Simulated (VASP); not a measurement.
# H2CClF: molecular dynamics, part 2 of 3

How do the atoms of H2CClF move at these temperatures? The start is a cell from a database of measured crystal structures.

VASP 6.6.1; PBE; plane waves and PAW (Cl, F, C, H).

So far. Step 3 (Going on with the relaxation): The run ended after 4 ionic steps, 0.001 eV below its first step, once forces and stress met EDIFFG = -0.03.

## 4. Relax the host again, on a new basis

The volume changed by more than 5 %, so the plane waves of the start no longer fit; a second relaxation removes that error.

Input file INCAR:

```
SYSTEM = H2CClF
PREC = Normal
ENCUT = 520
EDIFF = 1E-05
NELM = 120
ISMEAR = 0
SIGMA = 0.1
LREAL = Auto
ALGO = Fast
GGA = PE
NBANDS = 30
LORBIT = 11
LWAVE = .FALSE.
LCHARG = .FALSE.
KPAR = 4
LASPH = .TRUE.
IBRION = 2
NSW = 30
ISIF = 3
EDIFFG = -0.03
POTIM = 0.4
```

Input file POSCAR:

```
H2CClF
1.0
    5.1574959090      0.0000000000      0.0407436588
    0.0000000000      4.3491735646      0.0000000000
   -2.1205393276      0.0000000000      6.7305834617
Cl F C H
2 2 2 4
Direct
    0.8286418784      0.5142548763      0.6345869140
    0.1713581216      0.0142548763      0.3654130860
    0.7330188965      0.4580736256      0.9746654255
    0.2669811035      0.9580736256      0.0253345745
    0.6553050923      0.6400550708      0.8046049187
    0.3446949077      0.1400550708      0.1953950813
    0.4374302433      0.6101880947      0.7347569066
    0.5625697567      0.1101880947      0.2652430934
    0.7145944498      0.8779283325      0.8459027630
    0.2854055502      0.3779283325      0.1540972370
```

Input file KPOINTS:

```
Automatic mesh
0
Gamma
3 4 3
0 0 0
```

PAW data sets: Cl, F, C and H (PBE family, release 64).

Command:

```bash
$ mpirun -np 4 vasp_std
```

Output:

```text
[... set-up lines as in an earlier step ...]
 entering main loop
       N       E                     dE             d eps       ncg     rms          rms(c)
DAV:   1     0.257483310579E+03    0.25748E+03   -0.19086E+04   900   0.116E+03
DAV:   2    -0.255933329338E+02   -0.28308E+03   -0.27574E+03  1140   0.256E+02
DAV:   3    -0.474007474815E+02   -0.21807E+02   -0.21696E+02  1176   0.791E+01
DAV:   4    -0.476571797637E+02   -0.25643E+00   -0.25618E+00  1186   0.978E+00
DAV:   5    -0.476610184583E+02   -0.38387E-02   -0.38384E-02  1176   0.114E+00    0.163E+01
RMM:   6    -0.458220969084E+02    0.18389E+01   -0.22470E+00   900   0.760E+00    0.858E+00
RMM:   7    -0.454091163755E+02    0.41298E+00   -0.10200E+00   900   0.490E+00    0.265E+00
RMM:   8    -0.454006871112E+02    0.84293E-02   -0.12472E-01   900   0.183E+00    0.690E-01
RMM:   9    -0.454012308217E+02   -0.54371E-03   -0.11461E-02   900   0.617E-01    0.175E-01
RMM:  10    -0.454012121036E+02    0.18718E-04   -0.26828E-03   900   0.308E-01    0.504E-02
RMM:  11    -0.454012469038E+02   -0.34800E-04   -0.46040E-04   926   0.123E-01    0.299E-02
RMM:  12    -0.454012686707E+02   -0.21767E-04   -0.15550E-04   866   0.693E-02    0.117E-02
RMM:  13    -0.454012666785E+02    0.19922E-05   -0.31558E-05   720   0.322E-02
   1 F= -.45401267E+02 E0= -.45401267E+02  d E =-.454013E+02
 curvature:   0.00 expect dE= 0.000E+00 dE for cont linesearch  0.000E+00
 trial: gam= 0.00000 g(F)=  0.125E-03 g(S)=  0.161E-03 ort = 0.000E+00 (trialstep = 0.100E+01)
 search vector abs. value=  0.285E-03
 reached required accuracy - stopping structural energy minimisation
```

The job ended after 18 s (4 MPI ranks of AMD EPYC 7R43, shared host; peak memory 0.64 GiB; 66 s of CPU time).

From OUTCAR (step 4):

```text
  LATTYP: Found a simple monoclinic cell.
 ALAT       =     5.1576568417
 B/A-ratio  =     0.8432460123
 C/A-ratio  =     1.3682046698
 COS(beta)  =    -0.2929549364

 Found     15 irreducible k-points:

   ENCUT  =  520.0 eV  38.22 Ry    6.18 a.u.   9.59  8.09 13.12*2*pi/ulx,y,z

   NELECT =      40.0000    total number of electrons

 E-fermi :  -2.0762

 k-point     1 :       0.0000    0.0000    0.0000
  band No.  band energies     occupation
    ...
     16      -4.3644      2.00000
     17      -3.2692      2.00000
     18      -3.2368      2.00000
     19      -3.1119      2.00000
     20      -2.7811      2.00000
     21       3.8430      0.00000
     22       4.1226      0.00000
     23       4.2778      0.00000
     24       5.4502      0.00000
     25       5.6852      0.00000
    ...

 k-point     2 :       0.3333    0.0000    0.0000
  band No.  band energies     occupation
    ...
     16      -4.3077      2.00000
     17      -3.2392      2.00000
     18      -3.1314      2.00000
     19      -2.8080      2.00000
     20      -2.6561      2.00000
     21       3.5713      0.00000
     22       4.0975      0.00000
     23       4.6266      0.00000
     24       5.3127      0.00000
     25       5.7039      0.00000
    ...

  Total        0.0998967      0.1429135      0.0977823      0.0000000      0.0000000      0.0290359
  in kB        1.0575088      1.5128852      1.0351248      0.0000000      0.0000000      0.3073742
  external PRESSURE =       1.2018396 kB  Pullay stress =       0.0000000 kB

 POSITION                                       TOTAL-FORCE (eV/Angst)
 -----------------------------------------------------------------------------------
      2.92805      2.23658      4.30490        -0.006821      0.003129      0.007952
      0.10891      0.06200      2.46643         0.006821      0.003129     -0.007952
      1.71373      1.99224      6.58993         0.002058      0.013037     -0.021995
      1.32323      4.16683      0.18139        -0.002058      0.013037      0.021995
      1.67354      2.78371      5.44216         0.011420     -0.013029     -0.002557
      1.36342      0.60912      1.32917        -0.011420     -0.013029      0.002557
      0.69796      2.65381      4.96317         0.010686      0.011058      0.001595
      2.33899      0.47923      1.80816        -0.010686      0.011058     -0.001595
      1.89175      3.81826      5.72253         0.009071     -0.014194     -0.002889
      1.14521      1.64368      1.04879        -0.009071     -0.014194      0.002889
 -----------------------------------------------------------------------------------
    total drift:                                0.000001      0.039494      0.000002

  FREE ENERGIE OF THE ION-ELECTRON SYSTEM (eV)
  ---------------------------------------------------
  free  energy   TOTEN  =       -45.4012666785 eV

  energy  without entropy=      -45.4012666785  energy(sigma->0) =      -45.40126668

 total charge
# of ion       s       p       d       tot
------------------------------------------
    1        1.604   3.518   0.000   5.122
    2        1.604   3.518   0.000   5.122
    3        1.747   4.355   0.000   6.102
    4        1.747   4.355   0.000   6.102
    5        0.836   1.609   0.000   2.445
    6        0.836   1.609   0.000   2.445
    7        0.647   0.047   0.000   0.694
    8        0.647   0.047   0.000   0.694
    9        0.646   0.048   0.000   0.694
   10        0.646   0.048   0.000   0.694
--------------------------------------------------
tot         10.958  19.156   0.000  30.115

[... 7 parts as in an earlier step ...]

[... 6 further parts left out ...]
```

Little changed from the start: no atom moved by 0.005 Å and no cell edge by 0.1 %.

This step gave:

* electronic cycles: 13
* Fermi energy: -2.076 eV

The start already met the threshold, so nothing moved.

## 5. Molecular dynamics

System of this step: H2CClF. The structure is monoclinic, space group P2_1 (No. 4). The conventional cell has a = 5.158 Å, b = 4.349 Å, c = 7.057 Å, α = 90.00°, β = 107.03°, γ = 90.00°. Nearest to Cl lie 1 C at 1.78 Å. F has 1 C at 1.39 Å nearest. Nearest to C lie 2 H at 1.09 Å and 1 F at 1.39 Å and 1 Cl at 1.78 Å. Nearest to H lie 1 C at 1.09 Å. Nearest to H lie 1 C at 1.09 Å. Farther neighbours and most contacts between anions are not listed.

Few k-points, a looser threshold and, at fixed cell, a modest cutoff make many steps affordable, at some cost in the accuracy of forces and more in that of pressure. The electronic smearing is set to the highest ionic temperature of the stage, and to no less than 300 K.

Input file INCAR:

```
SYSTEM = H2CClF
PREC = Normal
ENCUT = 340
EDIFF = 1E-04
NELM = 120
ISMEAR = -1
SIGMA = 0.0431
LREAL = Auto
ALGO = VeryFast
GGA = PE
NBANDS = 108
LWAVE = .FALSE.
LCHARG = .FALSE.
NCORE = 4
LASPH = .TRUE.
IBRION = 0
NSW = 250
POTIM = 0.5
TEBEG = 500
TEEND = 500
ISYM = 0
ISIF = 2
NELMIN = 4
MAXMIX = 40
NBLOCK = 1
RANDOM_SEED = 65446 0 0
NWRITE = 1
MDALGO = 4
NHC_NCHAINS = 3
NHC_PERIOD = 40
```

Input file POSCAR:

```
H2CClF
1.0
   -7.2780352366      4.3491735646      6.6898398029
    3.0369565814     -4.3491735646      6.7713271205
    7.2780352366      4.3491735646     -6.6898398029
Cl F C H
8 8 8 16
Direct
    0.5744208951      0.7316143962      0.6714483774
    0.0744208951      0.2316143962      0.6714483774
    0.0744208952      0.7316143962      0.1714483774
    0.5744208952      0.2316143962      0.1714483774
    0.1898339811      0.2683856038      0.0928064990
    0.6898339812      0.7683856038      0.0928064990
    0.6898339812      0.2683856038      0.5928064990
    0.1898339812      0.7683856038      0.5928064990
    0.7163695255      0.8538421610      0.5955462610
    0.2163695256      0.3538421610      0.5955462610
    0.2163695256      0.8538421610      0.0955462611
    0.7163695256      0.3538421610      0.0955462611
    0.4917041001      0.1461578390      0.6125273646
    0.9917041001      0.6461578390      0.6125273646
    0.9917041000      0.1461578390      0.1125273646
    0.4917041000      0.6461578390      0.1125273646
    0.7223299947      0.7299550055      0.6476800815
    0.2223299947      0.2299550055      0.6476800815
    0.2223299948      0.7299550055      0.1476800816
    0.7223299948      0.2299550055      0.1476800816
    0.1677250760      0.2700449945      0.2423749892
    0.6677250761      0.7700449945      0.2423749893
    0.6677250761      0.2700449945      0.7423749893
    0.1677250761      0.7700449945      0.7423749892
    0.6724725006      0.5860935750      0.5238091690
    0.1724725006      0.0860935750      0.5238091690
    0.1724725007      0.5860935750      0.0238091690
    0.6724725006      0.0860935750      0.0238091690
    0.1877155940      0.4139064251      0.3363789257
    0.6877155941      0.9139064251      0.3363789257
    0.6877155941      0.4139064251      0.8363789257
    0.1877155941      0.9139064250      0.8363789257
    0.8619155477      0.7802486064      0.7962613911
    0.3619155478      0.2802486064      0.7962613911
    0.3619155478      0.7802486064      0.2962613912
    0.8619155478      0.2802486064      0.2962613912
    0.2660127848      0.2197513936      0.3316669414
    0.7660127848      0.7197513936      0.3316669414
    0.7660127847      0.2197513936      0.8316669413
    0.2660127847      0.7197513936      0.8316669413
```

Input file KPOINTS:

```
Automatic mesh
0
Gamma
1 1 1
0 0 0
```

Command:

```bash
$ mpirun -np 4 vasp_gam
```

Output:

```text
[banner, memory and clock lines left out]
running    4 mpi-ranks, on    1 nodes
 distrk:  each k-point on    4 cores,    1 groups
 distr:  one band on    4 cores,    1 groups

 POSCAR found type information on POSCAR ClF C H
 POSCAR found :  4 types and      40 ions
 LDA part: xc-table for (Slater+PW92), standard interpolation
 POSCAR, INCAR and KPOINTS ok, starting setup
 FFT: planning ... GRIDC
 FFT: planning ... GRID_SOFT
 FFT: planning ... GRID
 WAVECAR not read
 prediction of wavefunctions initialized - no I/O
 entering main loop
       N       E                     dE             d eps       ncg     rms          rms(c)
RMM:   1     0.248604403122E+04    0.24860E+04   -0.48561E+04   108   0.838E+02
RMM:   2     0.778048845085E+03   -0.17080E+04   -0.17818E+04   108   0.260E+02
RMM:   3     0.155539165933E+03   -0.62251E+03   -0.68466E+03   108   0.185E+02
RMM:   4    -0.845222864382E+02   -0.24006E+03   -0.20750E+03   108   0.119E+02
RMM:   5    -0.158462586260E+03   -0.73940E+02   -0.65154E+02   108   0.623E+01
RMM:   6    -0.179483895588E+03   -0.21021E+02   -0.19526E+02   108   0.347E+01
RMM:   7    -0.186102343109E+03   -0.66184E+01   -0.63646E+01   108   0.187E+01
RMM:   8    -0.188571086380E+03   -0.24687E+01   -0.23111E+01   108   0.113E+01
RMM:   9    -0.189902628684E+03   -0.13315E+01   -0.12964E+01   237   0.654E+00
RMM:  10    -0.190148766937E+03   -0.24614E+00   -0.24070E+00   246   0.269E+00
RMM:  11    -0.190178378894E+03   -0.29612E-01   -0.25880E-01   248   0.958E-01
RMM:  12    -0.190181872224E+03   -0.34933E-02   -0.32407E-02   255   0.374E-01    0.321E+01
RMM:  13    -0.183732874373E+03    0.64490E+01   -0.78513E+00   325   0.650E+00    0.175E+01
RMM:  14    -0.182055200268E+03    0.16777E+01   -0.34362E+00   288   0.442E+00    0.418E+00
RMM:  15    -0.182043409681E+03    0.11791E-01   -0.17924E-01   216   0.120E+00    0.952E-01
RMM:  16    -0.182044663946E+03   -0.12543E-02   -0.40914E-02   216   0.576E-01    0.302E-01
RMM:  17    -0.182044609470E+03    0.54476E-04   -0.77547E-03   216   0.266E-01    0.991E-02
RMM:  18    -0.182044627632E+03   -0.18162E-04   -0.17111E-03   234   0.978E-02    0.544E-02
RMM:  19    -0.182044666396E+03   -0.38764E-04   -0.32945E-04   161   0.512E-02
      1 T=   501. E= -.17951927E+03 F= -.18204467E+03 E0= -.18204467E+03  EK= 0.25254E+01 SP= -.60E-05 SK= 0.67E-05
 bond charge predicted
       N       E                     dE             d eps       ncg     rms          rms(c)
RMM:   1    -0.181999763485E+03    0.44864E-01   -0.33320E+00   216   0.591E+00    0.589E-01
RMM:   2    -0.182010642771E+03   -0.10879E-01   -0.15891E-01   216   0.144E+00    0.357E-01
RMM:   3    -0.182012430697E+03   -0.17879E-02   -0.24206E-02   216   0.473E-01    0.194E-01
RMM:   4    -0.182012491947E+03   -0.61250E-04   -0.36999E-03   217   0.181E-01    0.489E-02
RMM:   5    -0.182012589970E+03   -0.98024E-04   -0.11582E-03   213   0.812E-02    0.299E-02
RMM:   6    -0.182012593891E+03   -0.39205E-05   -0.14885E-04   143   0.310E-02
      2 T=   495. E= -.17951851E+03 F= -.18201259E+03 E0= -.18201259E+03  EK= 0.24941E+01 SP= -.59E-04 SK= 0.61E-04
[... from here on, the cycles between the ionic steps are left out ...]
      5 T=   412. E= -.17951240E+03 F= -.18159122E+03 E0= -.18159122E+03  EK= 0.20795E+01 SP= -.14E-02 SK= 0.65E-03
      9 T=   342. E= -.17951033E+03 F= -.18122964E+03 E0= -.18122964E+03  EK= 0.17268E+01 SP= -.12E-01 SK= 0.47E-02
     13 T=   344. E= -.17951390E+03 F= -.18122499E+03 E0= -.18122499E+03  EK= 0.17358E+01 SP= -.39E-01 SK= 0.15E-01
     17 T=   267. E= -.17950692E+03 F= -.18080430E+03 E0= -.18080430E+03  EK= 0.13480E+01 SP= -.85E-01 SK= 0.34E-01
     21 T=   329. E= -.17950877E+03 F= -.18108360E+03 E0= -.18108360E+03  EK= 0.16629E+01 SP= -.15E+00 SK= 0.66E-01
     25 T=   395. E= -.17950756E+03 F= -.18135370E+03 E0= -.18135370E+03  EK= 0.19984E+01 SP= -.24E+00 SK= 0.90E-01
     29 T=   361. E= -.17950228E+03 F= -.18110739E+03 E0= -.18110739E+03  EK= 0.18298E+01 SP= -.34E+00 SK= 0.12E+00
     33 T=   407. E= -.17950430E+03 F= -.18126128E+03 E0= -.18126128E+03  EK= 0.20621E+01 SP= -.45E+00 SK= 0.14E+00
     37 T=   394. E= -.17950680E+03 F= -.18111037E+03 E0= -.18111037E+03  EK= 0.19975E+01 SP= -.55E+00 SK= 0.16E+00
     41 T=   317. E= -.17950139E+03 F= -.18064041E+03 E0= -.18064041E+03  EK= 0.16052E+01 SP= -.65E+00 SK= 0.19E+00
     45 T=   386. E= -.17950937E+03 F= -.18092533E+03 E0= -.18092533E+03  EK= 0.19542E+01 SP= -.75E+00 SK= 0.21E+00
     49 T=   339. E= -.17950498E+03 F= -.18061561E+03 E0= -.18061561E+03  EK= 0.17178E+01 SP= -.83E+00 SK= 0.22E+00
     53 T=   345. E= -.17950514E+03 F= -.18058519E+03 E0= -.18058519E+03  EK= 0.17439E+01 SP= -.90E+00 SK= 0.24E+00
     57 T=   427. E= -.17951013E+03 F= -.18094585E+03 E0= -.18094585E+03  EK= 0.21605E+01 SP= -.97E+00 SK= 0.24E+00
     61 T=   393. E= -.17950608E+03 F= -.18070992E+03 E0= -.18070992E+03  EK= 0.19860E+01 SP= -.10E+01 SK= 0.23E+00
     65 T=   442. E= -.17950937E+03 F= -.18091342E+03 E0= -.18091342E+03  EK= 0.22372E+01 SP= -.11E+01 SK= 0.23E+00
     69 T=   480. E= -.17951074E+03 F= -.18104741E+03 E0= -.18104741E+03  EK= 0.24249E+01 SP= -.11E+01 SK= 0.21E+00
     73 T=   422. E= -.17950673E+03 F= -.18070535E+03 E0= -.18070535E+03  EK= 0.21337E+01 SP= -.11E+01 SK= 0.20E+00
     77 T=   458. E= -.17950955E+03 F= -.18084396E+03 E0= -.18084396E+03  EK= 0.23152E+01 SP= -.12E+01 SK= 0.19E+00
     81 T=   459. E= -.17951246E+03 F= -.18080394E+03 E0= -.18080394E+03  EK= 0.23214E+01 SP= -.12E+01 SK= 0.18E+00
     85 T=   397. E= -.17950512E+03 F= -.18043938E+03 E0= -.18043938E+03  EK= 0.20086E+01 SP= -.13E+01 SK= 0.18E+00
     89 T=   485. E= -.17951250E+03 F= -.18083933E+03 E0= -.18083933E+03  EK= 0.24524E+01 SP= -.13E+01 SK= 0.17E+00
     93 T=   470. E= -.17950758E+03 F= -.18070002E+03 E0= -.18070002E+03  EK= 0.23741E+01 SP= -.13E+01 SK= 0.16E+00
     97 T=   481. E= -.17950663E+03 F= -.18070505E+03 E0= -.18070505E+03  EK= 0.24340E+01 SP= -.14E+01 SK= 0.15E+00
    101 T=   556. E= -.17951166E+03 F= -.18102903E+03 E0= -.18102903E+03  EK= 0.28120E+01 SP= -.14E+01 SK= 0.14E+00
    105 T=   509. E= -.17950856E+03 F= -.18073072E+03 E0= -.18073072E+03  EK= 0.25714E+01 SP= -.15E+01 SK= 0.12E+00
    109 T=   505. E= -.17951185E+03 F= -.18066818E+03 E0= -.18066818E+03  EK= 0.25522E+01 SP= -.15E+01 SK= 0.11E+00
    113 T=   485. E= -.17951294E+03 F= -.18052110E+03 E0= -.18052110E+03  EK= 0.24505E+01 SP= -.15E+01 SK= 0.10E+00
    117 T=   386. E= -.17950928E+03 F= -.17997492E+03 E0= -.17997492E+03  EK= 0.19486E+01 SP= -.16E+01 SK= 0.10E+00
    121 T=   372. E= -.17951008E+03 F= -.17986836E+03 E0= -.17986836E+03  EK= 0.18833E+01 SP= -.16E+01 SK= 0.11E+00
    125 T=   378. E= -.17951189E+03 F= -.17984763E+03 E0= -.17984763E+03  EK= 0.19128E+01 SP= -.17E+01 SK= 0.11E+00
    129 T=   361. E= -.17950614E+03 F= -.17970160E+03 E0= -.17970160E+03  EK= 0.18294E+01 SP= -.18E+01 SK= 0.13E+00
    133 T=   459. E= -.17950957E+03 F= -.18012871E+03 E0= -.18012871E+03  EK= 0.23254E+01 SP= -.18E+01 SK= 0.13E+00
    137 T=   486. E= -.17950742E+03 F= -.18017908E+03 E0= -.18017908E+03  EK= 0.24621E+01 SP= -.19E+01 SK= 0.13E+00
    141 T=   485. E= -.17950653E+03 F= -.18009253E+03 E0= -.18009253E+03  EK= 0.24570E+01 SP= -.20E+01 SK= 0.12E+00
    145 T=   504. E= -.17951103E+03 F= -.18011539E+03 E0= -.18011539E+03  EK= 0.25524E+01 SP= -.21E+01 SK= 0.11E+00
    149 T=   428. E= -.17950901E+03 F= -.17966040E+03 E0= -.17966040E+03  EK= 0.21673E+01 SP= -.21E+01 SK= 0.11E+00
    153 T=   391. E= -.17951043E+03 F= -.17941355E+03 E0= -.17941355E+03  EK= 0.19763E+01 SP= -.22E+01 SK= 0.11E+00
    157 T=   416. E= -.17951006E+03 F= -.17948062E+03 E0= -.17948062E+03  EK= 0.21043E+01 SP= -.23E+01 SK= 0.12E+00
    161 T=   455. E= -.17950848E+03 F= -.17960962E+03 E0= -.17960962E+03  EK= 0.23013E+01 SP= -.23E+01 SK= 0.12E+00
    165 T=   532. E= -.17950869E+03 F= -.17993025E+03 E0= -.17993025E+03  EK= 0.26932E+01 SP= -.24E+01 SK= 0.11E+00
    169 T=   602. E= -.17951243E+03 F= -.18020998E+03 E0= -.18020998E+03  EK= 0.30413E+01 SP= -.24E+01 SK= 0.89E-01
    173 T=   590. E= -.17951359E+03 F= -.18009043E+03 E0= -.18009043E+03  EK= 0.29782E+01 SP= -.25E+01 SK= 0.70E-01
    177 T=   560. E= -.17951464E+03 F= -.17989694E+03 E0= -.17989694E+03  EK= 0.28249E+01 SP= -.25E+01 SK= 0.55E-01
    181 T=   529. E= -.17951752E+03 F= -.17971632E+03 E0= -.17971632E+03  EK= 0.26713E+01 SP= -.25E+01 SK= 0.45E-01
    185 T=   474. E= -.17951427E+03 F= -.17940847E+03 E0= -.17940847E+03  EK= 0.23901E+01 SP= -.25E+01 SK= 0.37E-01
    189 T=   500. E= -.17951677E+03 F= -.17952114E+03 E0= -.17952114E+03  EK= 0.25235E+01 SP= -.26E+01 SK= 0.32E-01
    193 T=   543. E= -.17951840E+03 F= -.17971623E+03 E0= -.17971623E+03  EK= 0.27414E+01 SP= -.26E+01 SK= 0.25E-01
    197 T=   546. E= -.17951826E+03 F= -.17970832E+03 E0= -.17970832E+03  EK= 0.27543E+01 SP= -.26E+01 SK= 0.19E-01
    201 T=   577. E= -.17952114E+03 F= -.17985197E+03 E0= -.17985197E+03  EK= 0.29103E+01 SP= -.26E+01 SK= 0.14E-01
    205 T=   563. E= -.17952190E+03 F= -.17977193E+03 E0= -.17977193E+03  EK= 0.28370E+01 SP= -.26E+01 SK= 0.97E-02
    209 T=   493. E= -.17951945E+03 F= -.17941786E+03 E0= -.17941786E+03  EK= 0.24860E+01 SP= -.26E+01 SK= 0.75E-02
    213 T=   482. E= -.17952212E+03 F= -.17936619E+03 E0= -.17936619E+03  EK= 0.24323E+01 SP= -.26E+01 SK= 0.62E-02
    217 T=   442. E= -.17952410E+03 F= -.17916262E+03 E0= -.17916262E+03  EK= 0.22294E+01 SP= -.26E+01 SK= 0.59E-02
    221 T=   366. E= -.17951670E+03 F= -.17876649E+03 E0= -.17876649E+03  EK= 0.18479E+01 SP= -.26E+01 SK= 0.82E-02
    225 T=   429. E= -.17952252E+03 F= -.17907039E+03 E0= -.17907039E+03  EK= 0.21634E+01 SP= -.26E+01 SK= 0.14E-01
    229 T=   433. E= -.17951734E+03 F= -.17905953E+03 E0= -.17905953E+03  EK= 0.21849E+01 SP= -.27E+01 SK= 0.19E-01
    233 T=   474. E= -.17951679E+03 F= -.17923387E+03 E0= -.17923387E+03  EK= 0.23951E+01 SP= -.27E+01 SK= 0.25E-01
    237 T=   551. E= -.17952048E+03 F= -.17957903E+03 E0= -.17957903E+03  EK= 0.27821E+01 SP= -.27E+01 SK= 0.26E-01
    241 T=   504. E= -.17951770E+03 F= -.17929654E+03 E0= -.17929654E+03  EK= 0.25485E+01 SP= -.28E+01 SK= 0.25E-01
    245 T=   500. E= -.17951864E+03 F= -.17923480E+03 E0= -.17923480E+03  EK= 0.25289E+01 SP= -.28E+01 SK= 0.29E-01
    249 T=   513. E= -.17951937E+03 F= -.17925247E+03 E0= -.17925247E+03  EK= 0.25946E+01 SP= -.29E+01 SK= 0.31E-01
 bond charge predicted
 prediction of wavefunctions
       N       E                     dE             d eps       ncg     rms          rms(c)
RMM:   1    -0.179152995550E+03    0.99463E-01   -0.27746E-02   216   0.351E-01    0.371E-02
RMM:   2    -0.179153476147E+03   -0.48060E-03   -0.48377E-03   235   0.143E-01    0.175E-02
RMM:   3    -0.179153524345E+03   -0.48198E-04   -0.51429E-04   171   0.527E-02    0.103E-02
RMM:   4    -0.179153535939E+03   -0.11593E-04   -0.12365E-04   137   0.253E-02
    250 T=   497. E= -.17951765E+03 F= -.17915354E+03 E0= -.17915354E+03  EK= 0.25094E+01 SP= -.29E+01 SK= 0.32E-01
Information: wavefunction orthogonal band  105  0.8905
 bond charge predicted
 prediction of wavefunctions
 wavefunctions rotated
```

It took 24 min on 4 MPI ranks; peak memory 0.65 GiB.

(Continued in part 3 of 3.)

[Lines on the potential files, build, host, timing and source positions are cut from VASP's logs without a mark.]

[Logs are printed without paths, hosts, clocks, repeated set-up lines and the standing remarks that a program may print on its own settings, such as how far it seeks lower states.]

[Hosts, paths, dates, database ids (printed as entryN), source tags and the programs' standing remarks are cut or masked in the printed files.]

[Runs that stopped without an error message from VASP are left out.]
